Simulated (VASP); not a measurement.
# Si: convergence, phonon dispersion from a supercell

Si, Fd-3m (no. 227), 2 atoms in the cell. PBE, phonon dispersion from a supercell; PAW potentials Si (PBE set). VASP 6.6.1.

Wanted: frequencies at the zone-boundary points of the path within 3 %; vibrational free energy at 300 K within 0.001 eV/atom.

Geometry: relaxed with this functional.

POSCAR of the starting run:
```
Si
 1.0000000000000000
     0.0000000000000000    5.4684579832992757    5.4684579832992757
     5.4684579832992757    0.0000000000000000    5.4684579832992757
     5.4684579832992757    5.4684579832992757    0.0000000000000000
 Si
  16
Direct
  0.2500000000000000  0.2500000000000000  0.2500000000000000
  0.2499999999999999  0.2499999999999999  0.7500000000000001
  0.2499999999999998  0.7499999999999998  0.2500000000000002
  0.2499999999999999  0.7500000000000001  0.7500000000000001
  0.7499999999999998  0.2499999999999998  0.2500000000000002
  0.7500000000000001  0.2499999999999999  0.7500000000000001
  0.7500000000000001  0.7500000000000001  0.2499999999999999
  0.7500000000000001  0.7500000000000001  0.7500000000000001
  0.3750000000000001  0.3750000000000001  0.3750000000000001
  0.3750000000000001  0.3750000000000001  0.8750000000000000
  0.3750000000000001  0.8750000000000000  0.3749999999999999
  0.3750000000000001  0.8750000000000000  0.8750000000000000
  0.8750000000000000  0.3750000000000001  0.3749999999999999
  0.8750000000000000  0.3750000000000001  0.8750000000000000
  0.8750000000000000  0.8750000000000000  0.3750000000000001
  0.8750000000000000  0.8750000000000000  0.8750000000000000
```

The series start from Plane-wave cutoff (eV): 320; k mesh of the primitive cell: 6x6x6; SCF threshold (eV): 1e-7; Precision mode: Accurate; Projectors in real space: False; Displacements: NFREE 2; Supercell: 2x2x2. Each series keeps the choices made before it, and each single choice may use up half of a tolerance. Times cover all steps of a run.

## Plane-wave cutoff (eV)

| Plane-wave cutoff (eV) | Frequencies at the zone-boundary points of the path, largest deviation against the largest value | Vibrational free energy at 300 K (eV/atom) | Time (s) |
|---|---|---|---|
| 200 | 0.38 % | 0.0321 | 9.6 |
| 240 | 0.22 % | 0.0320 | 12 |
| 280 | 0.23 % | 0.0321 | 16 |
| 320 | 0.075 % | 0.0321 | 18 |
| 390 (reference) | 0 % | 0.0321 | 24 |

## k mesh of the primitive cell

| k mesh of the primitive cell | Frequencies at the zone-boundary points of the path, largest deviation against the largest value | Vibrational free energy at 300 K (eV/atom) | Time (s) |
|---|---|---|---|
| 3x3x3 | 1.8 % | 0.0317 | 8.9 |
| 5x5x5 | 0.32 % | 0.0321 | 10 |
| 8x8x8 (reference) | 0 % | 0.0321 | 14 |

## SCF threshold (eV)

| SCF threshold (eV) | Frequencies at the zone-boundary points of the path, largest deviation against the largest value | Vibrational free energy at 300 K (eV/atom) | Time (s) |
|---|---|---|---|
| 0.0001 | 1.6 % | 0.0312 | 7.0 |
| 1e-5 | 0.49 % | 0.0322 | 7.6 |
| 1e-6 | 0.17 % | 0.0321 | 8.6 |
| 1e-7 (reference) | 0 % | 0.0321 | 10 |

## Precision mode

| Precision mode | Frequencies at the zone-boundary points of the path, largest deviation against the largest value | Vibrational free energy at 300 K (eV/atom) | Time (s) |
|---|---|---|---|
| Accurate | 0 % | 0.0322 | 7.6 |
| Normal | 0.2 % | 0.0324 | 6.8 |
| Single | 0.59 % | 0.0327 | 7.2 |

## Projectors in real space

| Projectors in real space | Frequencies at the zone-boundary points of the path, largest deviation against the largest value | Vibrational free energy at 300 K (eV/atom) | Time (s) |
|---|---|---|---|
| False | 0 % | 0.0322 | 7.6 |
| Auto | 0.47 % | 0.0326 | 12 |

## Displacements

| Displacements | Frequencies at the zone-boundary points of the path, largest deviation against the largest value | Vibrational free energy at 300 K (eV/atom) | Time (s) |
|---|---|---|---|
| NFREE 2 | 0 % | 0.0322 | 7.6 |
| NFREE 1 | 0.32 % | 0.0322 | 6.5 |
| perturbation theory (IBRION 8) | 0.89 % | 0.0326 | 15 |

## Supercell

| Supercell | Frequencies at the zone-boundary points of the path, largest deviation against the largest value | Vibrational free energy at 300 K (eV/atom) | Time (s) |
|---|---|---|---|
| 2x2x2 | 3.3 % | 0.0322 | 7.6 |
| 3x3x3 (reference) | 0 % | 0.0342 | 83 |

## Question

The rows run from the loosest to the tightest (no order: precision mode, projectors in real space, displacements). For each series: choose the loosest value from which every tighter one stays within half of the tolerance; where there is no order, keep the first row unless others stay within half of the tolerance and take at least 30 % less time, and then take the fastest.

## Answer

- Plane-wave cutoff (eV): 200
- k mesh of the primitive cell: 5x5x5
- SCF threshold (eV): 1e-5
- Precision mode: Accurate
- Projectors in real space: False
- Displacements: NFREE 2
- Supercell: 3x3x3, the tightest run, since the next looser one is off by more than half of the tolerance (convergence isn't shown beyond it)

## All choices together

| Input | Frequencies at the zone-boundary points of the path, largest deviation against the largest value | Vibrational free energy at 300 K (eV/atom) | Time (s) |
|---|---|---|---|
| program defaults, k mesh 4x4x4 (naive) | 4.5 % | 0.0318 | 6.4 |
| chosen settings | 1 % | 0.0342 | 83 |
| reference settings throughout | 0 % | 0.0336 | 408 |

The chosen settings stay within the tolerance of the reference run, but the reference itself isn't shown to be converged in: Supercell.

## The input

INCAR.step1:
```
SYSTEM = Si
PREC = Accurate
ENCUT = 200
EDIFF = 1E-5
ISMEAR = 0
SIGMA = 0.02
LREAL = .False.
LASPH = .True.
ALGO = Normal
NELM = 120
LWAVE = .False.
LCHARG = .False.
GGA = PE
LPHON_DISPERSION = .True.
PHON_NWRITE = -2
KPAR = 2
IBRION = 6
NFREE = 2
POTIM = 0.015
NSW = 1
ISIF = 2
```

INCAR.step2, as INCAR.step1 but for:
```
+ CHECKPOINT_FD = CONTINUE
+ PHON_DOS = 1
```

KPOINTS:
```
Automatic mesh
0
Gamma
  2 2 2
  0 0 0
```

QPOINTS.step1:
```
path GXWKGLUWLK,UX
8
line-mode
reciprocal
 0.0000000000  0.0000000000  0.0000000000  G
 0.5000000000  0.0000000000  0.5000000000  X

 0.5000000000  0.0000000000  0.5000000000  X
 0.5000000000  0.2500000000  0.7500000000  W

 0.5000000000  0.2500000000  0.7500000000  W
 0.3750000000  0.3750000000  0.7500000000  K

 0.3750000000  0.3750000000  0.7500000000  K
 0.0000000000  0.0000000000  0.0000000000  G

 0.0000000000  0.0000000000  0.0000000000  G
 0.5000000000  0.5000000000  0.5000000000  L

 0.5000000000  0.5000000000  0.5000000000  L
 0.6250000000  0.2500000000  0.6250000000  U

 0.6250000000  0.2500000000  0.6250000000  U
 0.5000000000  0.2500000000  0.7500000000  W

 0.5000000000  0.2500000000  0.7500000000  W
 0.5000000000  0.5000000000  0.5000000000  L

 0.5000000000  0.5000000000  0.5000000000  L
 0.3750000000  0.3750000000  0.7500000000  K

 0.6250000000  0.2500000000  0.6250000000  U
 0.5000000000  0.0000000000  0.5000000000  X
```

QPOINTS.step2:
```
q mesh
0
Gamma
  12 12 12
  0 0 0
```

POSCAR:
```
Si
 1.0000000000000000
     0.0000000000000000    8.2026869749489144    8.2026869749489144
     8.2026869749489144    0.0000000000000000    8.2026869749489144
     8.2026869749489144    8.2026869749489144    0.0000000000000000
 Si
  54
Direct
  0.1666666666666667  0.1666666666666667  0.1666666666666667
  0.1666666666666666  0.1666666666666666  0.4999999999999999
  0.1666666666666666  0.1666666666666666  0.8333333333333334
  0.1666666666666666  0.4999999999999998  0.1666666666666667
  0.1666666666666665  0.4999999999999998  0.5000000000000000
  0.1666666666666666  0.4999999999999996  0.8333333333333334
  0.1666666666666667  0.8333333333333334  0.1666666666666666
  0.1666666666666666  0.8333333333333333  0.4999999999999999
  0.1666666666666668  0.8333333333333331  0.8333333333333331
  0.4999999999999998  0.1666666666666666  0.1666666666666667
  0.4999999999999998  0.1666666666666665  0.5000000000000000
  0.4999999999999996  0.1666666666666666  0.8333333333333334
  0.4999999999999999  0.4999999999999999  0.1666666666666666
  0.4999999999999999  0.4999999999999999  0.4999999999999999
  0.4999999999999999  0.4999999999999999  0.8333333333333330
  0.4999999999999998  0.8333333333333333  0.1666666666666667
  0.4999999999999997  0.8333333333333330  0.5000000000000001
  0.4999999999999997  0.8333333333333330  0.8333333333333333
  0.8333333333333335  0.1666666666666668  0.1666666666666665
  0.8333333333333333  0.1666666666666666  0.4999999999999999
  0.8333333333333331  0.1666666666666668  0.8333333333333331
  0.8333333333333334  0.4999999999999999  0.1666666666666666
  0.8333333333333331  0.4999999999999998  0.5000000000000000
  0.8333333333333331  0.4999999999999998  0.8333333333333331
  0.8333333333333331  0.8333333333333331  0.1666666666666668
  0.8333333333333331  0.8333333333333331  0.5000000000000000
  0.8333333333333331  0.8333333333333331  0.8333333333333331
  0.2500000000000000  0.2500000000000000  0.2500000000000000
  0.2500000000000000  0.2500000000000000  0.5833333333333333
  0.2500000000000000  0.2500000000000000  0.9166666666666666
  0.2500000000000001  0.5833333333333333  0.2499999999999999
  0.2500000000000000  0.5833333333333333  0.5833333333333333
  0.2500000000000002  0.5833333333333336  0.9166666666666664
  0.2500000000000000  0.9166666666666666  0.2500000000000000
  0.2500000000000001  0.9166666666666669  0.5833333333333331
  0.2500000000000002  0.9166666666666669  0.9166666666666664
  0.5833333333333333  0.2500000000000001  0.2499999999999999
  0.5833333333333333  0.2500000000000000  0.5833333333333333
  0.5833333333333336  0.2500000000000002  0.9166666666666664
  0.5833333333333333  0.5833333333333333  0.2500000000000000
  0.5833333333333333  0.5833333333333333  0.5833333333333333
  0.5833333333333333  0.5833333333333333  0.9166666666666667
  0.5833333333333333  0.9166666666666666  0.2500000000000000
  0.5833333333333335  0.9166666666666670  0.5833333333333330
  0.5833333333333334  0.9166666666666666  0.9166666666666666
  0.9166666666666666  0.2500000000000000  0.2500000000000000
  0.9166666666666667  0.2500000000000000  0.5833333333333333
  0.9166666666666669  0.2500000000000002  0.9166666666666664
  0.9166666666666665  0.5833333333333331  0.2500000000000001
  0.9166666666666670  0.5833333333333335  0.5833333333333330
  0.9166666666666666  0.5833333333333334  0.9166666666666666
  0.9166666666666666  0.9166666666666666  0.2500000000000000
  0.9166666666666666  0.9166666666666666  0.5833333333333334
  0.9166666666666666  0.9166666666666666  0.9166666666666666
```

Commands (each step's output is kept before the next begins):
```
cat potpaw_PBE.64/Si/POTCAR > POTCAR
cp INCAR.step1 INCAR
cp QPOINTS.step1 QPOINTS
mpirun -np 8 vasp_std > vasp.out
cp INCAR.step2 INCAR
cp QPOINTS.step2 QPOINTS
mpirun -np 8 vasp_std > vasp.out
```

Limits: differences of forces, stresses or dipoles magnify SCF noise, so a threshold of 1e-7 eV is safer than a looser one that happens to pass; the cell was relaxed beforehand at a higher cutoff and on a dense mesh; whether these settings would do for relaxing it wasn't tried; k meshes are divided by the supercell and rounded up, and q points that don't fit into a supercell are interpolated.

The chosen input took VASP 6.6.1 83 s on 8 cores (Intel Xeon Platinum 8488C (Sapphire Rapids)), a shared host.

## An input that fails: a tiny displacement with a loose SCF threshold

It runs to its end, but against the unchanged starting input it is off by 21 % in the frequencies at the zone-boundary points of the path, 0.0214 eV/atom in the vibrational free energy at 300 K.

Changes against the starting input:
```
(all steps)
- EDIFF = 1e-07
- POTIM = 0.015
+ EDIFF = 0.01
+ POTIM = 0.002
```
